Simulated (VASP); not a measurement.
# Sr2ZrGeO6 (Fm-3m) in VASP: further runs

Sr2ZrGeO6 is run at these levels: PBE-based global hybrid with 30 % exact exchange, PBE-based global hybrid with 35 % exact exchange; tasks: single point.

Everything below comes from runs of VASP 6.6.1. Logs are shortened: lines on timing, memory, paths and dates and some standing lists are left out, and cuts for length are marked.

## Step 1: The cell of the first run

The structure is cubic, space group Fm-3m (No. 225). Conventional cell: a = 8.026 Å, b = 8.026 Å, c = 8.026 Å, α = 90.00°, β = 90.00°, γ = 90.00°. Within 3.7 Å of Sr (site symmetry -43m) lie 12 O at 2.84 Å and 4 Zr at 3.48 Å and 4 Ge at 3.48 Å. Within 2.8 Å of Zr (site symmetry m-3m) lie 6 O at 2.09 Å. Within 2.5 Å of Ge (site symmetry m-3m) lie 6 O at 1.92 Å. Within 2.5 Å of O (site symmetry 4mm) lie 1 Ge at 1.92 Å and 1 Zr at 2.09 Å.

## Step 2: Single point, PBE-based global hybrid with 30 % exact exchange

Input file POSCAR:

```
Sr2ZrGeO6
1.0
    0.0000000000      4.0128415400      4.0128415400
    4.0128415400      0.0000000000      4.0128415400
    4.0128415400      4.0128415400      0.0000000000
Sr Zr Ge O
2 1 1 6
Direct
    0.2500000000      0.2500000000      0.2500000000
    0.7500000000      0.7500000000      0.7500000000
    0.5000000000      0.5000000000      0.5000000000
    0.0000000000      0.0000000000      0.0000000000
    0.7608366600      0.2391633400      0.2391633400
    0.2391633400      0.7608366600      0.7608366600
    0.2391633400      0.7608366600      0.2391633400
    0.7608366600      0.2391633400      0.7608366600
    0.2391633400      0.2391633400      0.7608366600
    0.7608366600      0.7608366600      0.2391633400
```

Input file INCAR.step1:

```
PREC     = Accurate       # precision mode
ENCUT    = 520            # plane-wave cutoff, eV
EDIFF    = 1E-5           # SCF threshold, eV
ISMEAR   = 0              # smearing method
SIGMA    = 0.01           # smearing width, eV
LREAL    = False          # projectors in reciprocal space
LASPH    = True           # aspherical terms in the spheres
NELM     = 60             # most SCF steps
ALGO     = Normal         # electronic algorithm
ISIF     = 2              # what is computed and relaxed
LWAVE    = True           # write WAVECAR
LCHARG   = False          # write CHGCAR
GGA      = PE             # functional
NBANDS   = 52             # bands
LUSENCCL = False
```

Input file INCAR.step2:

```
PREC     = Accurate       # precision mode
ENCUT    = 520            # plane-wave cutoff, eV
EDIFF    = 1E-6           # SCF threshold, eV
ISMEAR   = 0              # smearing method
SIGMA    = 0.01           # smearing width, eV
LREAL    = False          # projectors in reciprocal space
LASPH    = True           # aspherical terms in the spheres
NELM     = 60             # most SCF steps
ALGO     = Normal         # electronic algorithm
ISIF     = 2              # what is computed and relaxed
LWAVE    = False          # write WAVECAR
LCHARG   = False          # write CHGCAR
GGA      = PE             # functional
LHFCALC  = True           # exact exchange
AEXX     = 0.3            # exact-exchange fraction
PRECFOCK = Fast         
ISTART   = 1            
NBANDS   = 52             # bands
LUSENCCL = False
```

Input file KPOINTS:

```
regular mesh
0
Gamma
  4 4 4
```

Potentials or basis: VASP PAW PBE potentials, release 64 (Sr_sv, Zr_sv, Ge_d, O).

Run with:

```sh
$ cat potpaw_PBE.64/Sr_sv/POTCAR potpaw_PBE.64/Zr_sv/POTCAR potpaw_PBE.64/Ge_d/POTCAR potpaw_PBE.64/O/POTCAR > POTCAR
$ cp INCAR.step1 INCAR
$ mpirun -np 1 vasp_std > vasp.out
$ cp INCAR.step2 INCAR
$ mpirun -np 1 vasp_std > vasp.out
```

OUTCAR:

```text
PREC = Accurate
   ENCUT = 520
   EDIFF = 1E-6
   ISMEAR = 0
   LREAL = False
   LASPH = True
   NELM = 60
   ISIF = 2
   GGA = PE
   LHFCALC = True
   AEXX = 0.3
   PRECFOCK = Fast
   ISTART = 1

 ion  position               nearest neighbor table
   1  0.250  0.250  0.250-   5 2.84   8 2.84  10 2.84   6 2.84   7 2.84  10 2.84   6 2.84   8 2.84
                             9 2.84   5 2.84   7 2.84   9 2.84   3 3.48   4 3.48   4 3.48   4 3.48
   2  0.750  0.750  0.750-   6 2.84   8 2.84  10 2.84   5 2.84   7 2.84  10 2.84   5 2.84   8 2.84
                             9 2.84   6 2.84   7 2.84   9 2.84   4 3.48   3 3.48   3 3.48   4 3.48
   3  0.500  0.500  0.500-   5 2.09   6 2.09   7 2.09   8 2.09   9 2.09  10 2.09   1 3.48   1 3.48
                             1 3.48   2 3.48   1 3.48   2 3.48   2 3.48   2 3.48
   4  0.000  0.000  0.000-   5 1.92   6 1.92   7 1.92   8 1.92   9 1.92  10 1.92   2 3.48   2 3.48
                             1 3.48   2 3.48   2 3.48   1 3.48   1 3.48   1 3.48
   5  0.761  0.239  0.239-   4 1.92   3 2.09   1 2.84   2 2.84   2 2.84   1 2.84
   6  0.239  0.761  0.761-   4 1.92   3 2.09   2 2.84   2 2.84   1 2.84   1 2.84
   7  0.239  0.761  0.239-   4 1.92   3 2.09   1 2.84   2 2.84   2 2.84   1 2.84
   8  0.761  0.239  0.761-   4 1.92   3 2.09   2 2.84   2 2.84   1 2.84   1 2.84
   9  0.239  0.239  0.761-   4 1.92   3 2.09   1 2.84   2 2.84   2 2.84   1 2.84
  10  0.761  0.761  0.239-   4 1.92   3 2.09   2 2.84   2 2.84   1 2.84   1 2.84

  LATTYP: Found a face centered cubic cell.
 ALAT       =     8.0256830800

  Lattice vectors:

 A1 = (   0.0000000000,   4.0128415400,   4.0128415400)
 A2 = (   4.0128415400,   0.0000000000,   4.0128415400)
 A3 = (   4.0128415400,   4.0128415400,   0.0000000000)

Analysis of symmetry for initial positions (statically):
=====================================================================
 Subroutine PRICEL returns:
 Original cell was already a primitive cell.

 Routine SETGRP: Setting up the symmetry group for a
 face centered cubic supercell.

 Subroutine GETGRP returns: Found 48 space group operations
 (whereof 48 operations were pure point group operations)
 out of a pool of 48 trial point group operations.

The static configuration has the point symmetry O_h .

Analysis of symmetry for dynamics (positions and initial velocities):
=====================================================================
 Subroutine PRICEL returns:
 Original cell was already a primitive cell.

 Routine SETGRP: Setting up the symmetry group for a
 face centered cubic supercell.

 Subroutine GETGRP returns: Found 48 space group operations
 (whereof 48 operations were pure point group operations)
 out of a pool of 48 trial point group operations.

The dynamic configuration has the point symmetry O_h .

 Subroutine INISYM returns: Found 48 space group operations
 (whereof 48 operations are pure point group operations),
 and found     1 'primitive' translations

----------------------------------------------------------------------------------------

                                     Primitive cell

  volume of cell :     129.2367

  direct lattice vectors                    reciprocal lattice vectors
     0.000000000  4.012841540  4.012841540    -0.124599986  0.124599986  0.124599986
     4.012841540  0.000000000  4.012841540     0.124599986 -0.124599986  0.124599986
     4.012841540  4.012841540  0.000000000     0.124599986  0.124599986 -0.124599986

  length of vectors
     5.675014930  5.675014930  5.675014930     0.215813507  0.215813507  0.215813507

  position of ions in fractional coordinates (direct lattice)
     0.250000000  0.250000000  0.250000000
     0.750000000  0.750000000  0.750000000
     0.500000000  0.500000000  0.500000000
     0.000000000  0.000000000  0.000000000
     0.760836660  0.239163340  0.239163340
     0.239163340  0.760836660  0.760836660
     0.239163340  0.760836660  0.239163340
     0.760836660  0.239163340  0.760836660
     0.239163340  0.239163340  0.760836660
     0.760836660  0.760836660  0.239163340

  ion indices of the primitive-cell ions
   primitive index   ion index
                 1           1
                 2           2
                 3           3
                 4           4
                 5           5
                 6           6
                 7           7
                 8           8
                 9           9
                10          10

----------------------------------------------------------------------------------------

 KPOINTS: regular mesh

Automatic generation of k-mesh.
 Grid dimensions read from file:
 generate k-points for:    4    4    4

 Generating k-lattice:

  Cartesian coordinates                     Fractional coordinates (reciprocal lattice)
    -0.031149997  0.031149997  0.031149997     0.250000000  0.000000000  0.000000000
     0.031149997 -0.031149997  0.031149997     0.000000000  0.250000000  0.000000000
     0.031149997  0.031149997 -0.031149997     0.000000000  0.000000000  0.250000000

  Length of vectors
     0.053953377  0.053953377  0.053953377

  Shift w.r.t. Gamma in fractional coordinates (k-lattice)
     0.000000000  0.000000000  0.000000000

 Subroutine IBZKPT returns following result:
 ===========================================

 Found      8 irreducible k-points:

 Following reciprocal coordinates:
            Coordinates               Weight
  0.000000  0.000000  0.000000      1.000000
  0.250000  0.000000  0.000000      8.000000
  0.500000  0.000000  0.000000      4.000000
  0.250000  0.250000  0.000000      6.000000
  0.500000  0.250000  0.000000     24.000000
 -0.250000  0.250000  0.000000     12.000000
  0.500000  0.500000  0.000000      3.000000
 -0.250000  0.500000  0.250000      6.000000
   k-points           NKPTS =      8   k-points in BZ     NKDIM =     64   number of bands    NBANDS=     52
   number of dos      NEDOS =    301   number of ions     NIONS =     10
   total plane-waves  NPLWV =  74088
   dimension x,y,z NGX =    42 NGY =   42 NGZ =   42
   dimension x,y,z NGXF=    84 NGYF=   84 NGZF=   84
   ions per type =               2   1   1   6
   NGX,Y,Z   is equivalent  to a cutoff of  12.30, 12.30, 12.30 a.u.
   NGXF,Y,Z  is equivalent  to a cutoff of  24.61, 24.61, 24.61 a.u.
 SYSTEM =  unknown system
   PREC   = accura    normal or accurate (medium, high low for compatibility)
   ISTART =      1    job   : 0-new  1-cont  2-samecut
   ICHARG =      0    charge: 1-file 2-atom 10-const
   ISPIN  =      1    spin polarized calculation?
   LNONCOLLINEAR =      F non collinear calculations
   LSORBIT =      F    spin-orbit coupling
   LASPH  =      T    aspherical Exc in radial PAW
   ENCUT  =  520.0 eV  38.22 Ry    6.18 a.u.  10.55 10.55 10.55*2*pi/ulx,y,z
   NELM   =     60;   NELMIN=  2; NELMDL=  0     # of ELM steps
   EDIFF  = 0.1E-05   stopping-criterion for ELM
   LREAL  =      F    real-space projection
   EDIFFG = 0.1E-04   stopping-criterion for IOM
   NSW    =      0    number of steps for IOM
   IBRION =     -1    ionic relax: 0-MD 1-quasi-New 2-CG
   NFREE  =      0    steps in history (QN), initial steepest desc. (CG)
   ISIF   =      2    stress and relaxation
   ISYM   =      3    0-nonsym 1-usesym 2-fastsym
   POTIM  = 0.5000    time-step for ionic-motion
   TEBEG  =    0.0;   TEEND  =   0.0 temperature during run
   PSTRESS=    0.0 pullay stress
   NELECT =      82.0000    total number of electrons
   NUPDOWN=      -1.0000    fix difference up-down
   EMIN   =  10.00;   EMAX   =-10.00  energy-range for DOS
   EFERMI =   0.00;   METHOD = LEGACY
   ISMEAR =     0;   SIGMA  =   0.01  broadening in eV -4-tet -1-fermi 0-gaus
   EFERMI_NEDOS =   21; number of points for ismear=-14 and -15
   IALGO  =     38    algorithm
   IMIX   =      1    mixing-type and parameters
     AMIX     =   0.40;   BMIX     =  1.00
     AMIX_MAG =   1.60;   BMIX_MAG =  1.00
  volume/ion in A,a.u.               =      12.92        87.21
  Fermi-wavevector in a.u.,A,eV,Ry     =   1.406752  2.658375 26.925253  1.978950
  Thomas-Fermi vector in A             =   2.529080
   LORBIT       =      0    0 simple, 1 ext, 2 COOP (PROOUT), +10 PAW based schemes
   GGA     = PE    functional components
   LHFCALC =     T    Hartree Fock is set to
   PRECFOCK=fast      Normal, Fast or Accurate (Low or Medium for compatibility)
   ENCUT4O =  -1.0   cutoff for four orbital integrals eV
   NKREDX  =     1    reduce k-point grid by
   NKREDY  =     1    reduce k-point grid by
   NKREDZ  =     1    reduce k-point grid by
   AEXX    =    0.3000 exact exchange contribution
   HFSCREEN=    0.0000 screening length (either q_TF or 0.3 A-1)
   HFSCREENC=   0.0000 screening length for correlation (either q_TF or 0.3 A-1)
   ENCUTFOCK=  -1.0 apply spherical cutoff to Coloumb kernel
   IVDW    =     0    specifies the selected vdW correction
   LEPSILON=     F    determine dielectric tensor
   LRPA    =     F    only Hartree local field effects (RPA)
 non-spin polarized calculation
 Gauss-broadening in eV      SIGMA  =   0.01
  energy-cutoff  :      520.00
  volume of cell :      129.24
 maximum number of plane-waves:      3511
  NGX = 24; NGY = 24; NGZ = 24

 number of electron      82.0000017 magnetization

 Free energy of the ion-electron system (eV)
  ---------------------------------------------------
  ext. energy  EPLUGINS =         0.00000000
  ---------------------------------------------------
  free energy    TOTEN  =       -98.47516728 eV

  energy without entropy =      -98.47516728  energy(sigma->0) =      -98.47516728

 E-fermi :   2.3800     XC(G=0):  -8.1778

 val. band max:        2.1664838559   @ k =   0.0000   0.0000   0.0000
 cond. band min:       9.2232390728   @ k =   0.0000   0.0000   0.0000
 fundamental gap:      7.0567552168
 Fermi energy:         2.3800140370

 k-point     1 :       0.0000    0.0000    0.0000
  band No.  band energies     occupation
      1     -48.8372      2.00000
      2     -33.1865      2.00000
      3     -33.1409      2.00000
      4     -25.4858      2.00000
      5     -25.4858      2.00000
      6     -25.4858      2.00000
[... 44 lines left out ...]
     51      11.7972      0.00000
     52      13.8212      0.00000
[... 383 lines left out ...]
     51      13.2061      0.00000
     52      13.5562      0.00000

------------------------ aborting loop because EDIFF is reached ----------------------------------------

  FORCE on cell =-STRESS in cart. coord.  units (eV):
  Direction    XX          YY          ZZ          XY          YZ          ZX
  --------------------------------------------------------------------------------------
  -------------------------------------------------------------------------------------
  Total       -6.6152521     -6.6152521     -6.6152521      0.0000000      0.0000000      0.0000000
  in kB      -82.0107822    -82.0107822    -82.0107822      0.0000000      0.0000000      0.0000000
  external PRESSURE =     -82.0107822 kB  Pullay stress =       0.0000000 kB

 VOLUME and BASIS-vectors are now :
 -----------------------------------------------------------------------------
  energy-cutoff  :      520.00
  volume of cell :      129.24
      direct lattice vectors                 reciprocal lattice vectors
     0.000000000  4.012841540  4.012841540    -0.124599986  0.124599986  0.124599986
     4.012841540  0.000000000  4.012841540     0.124599986 -0.124599986  0.124599986
     4.012841540  4.012841540  0.000000000     0.124599986  0.124599986 -0.124599986

 POSITION                                       TOTAL-FORCE (eV/Angst)
 -----------------------------------------------------------------------------------
      2.00642      2.00642      2.00642         0.000000      0.000000      0.000000
      6.01926      6.01926      6.01926        -0.000000     -0.000000     -0.000000
      4.01284      4.01284      4.01284         0.000000      0.000000      0.000000
      0.00000      0.00000      0.00000         0.000000      0.000000      0.000000
      1.91945      4.01284      4.01284         0.014267      0.000000      0.000000
      6.10623      4.01284      4.01284        -0.014267      0.000000      0.000000
      4.01284      1.91945      4.01284         0.000000      0.014267      0.000000
      4.01284      6.10623      4.01284         0.000000     -0.014267      0.000000
      4.01284      4.01284      1.91945         0.000000      0.000000      0.014267
      4.01284      4.01284      6.10623         0.000000      0.000000     -0.014267
 -----------------------------------------------------------------------------------
    total drift:                                0.000001      0.000001     -0.000004

  FREE ENERGIE OF THE ION-ELECTRON SYSTEM (eV)
  ---------------------------------------------------
  free  energy   TOTEN  =       -98.4751672791 eV

  energy  without entropy=      -98.4751672791  energy(sigma->0) =      -98.47516728
```

Wall time 73 min (1 × NVIDIA H100 80GB with 1 thread of AMD EPYC 7R13 (Zen 3), shared host); peak memory 1.3 GiB.

What came out:

| Property | Result |
| --- | --- |
| Free energy | -98.4752 eV |
| Pressure | -8.2 GPa |
| Largest force | 0.014 eV/Å |
| Band gap on the k mesh | 7.06 eV |

Forces in eV/Å, atoms in the order of the input:
```
Sr   0.000  0.000  0.000
Sr   0.000  0.000  0.000
Zr   0.000  0.000  0.000
Ge   0.000  0.000  0.000
O    0.014  0.000  0.000
O   -0.014  0.000  0.000
O    0.000  0.014  0.000
O    0.000 -0.014  0.000
O    0.000  0.000  0.014
O    0.000  0.000 -0.014
```

Levels at points of the mesh, in eV from the valence-band top:
```
           k point  band 38  band 39  band 40  band 41  band 42  band 43  band 44  band 45
(0.00, 0.00, 0.00)    -0.75     0.00     0.00     0.00     7.06     7.06     7.06     7.43
(0.50, 0.00, 0.00)    -0.75    -0.61    -0.61    -0.55     7.61     7.64     7.64     9.59
(0.50, 0.50, 0.00)    -1.68    -1.10    -1.10    -0.09     7.10     7.53     8.34     8.34
```

Caveat: the cell stands under tension; the PAW data sets were made with another functional, which shifts forces and pressure a little. A k mesh can miss the band edges.

[end of part 1 of 2]
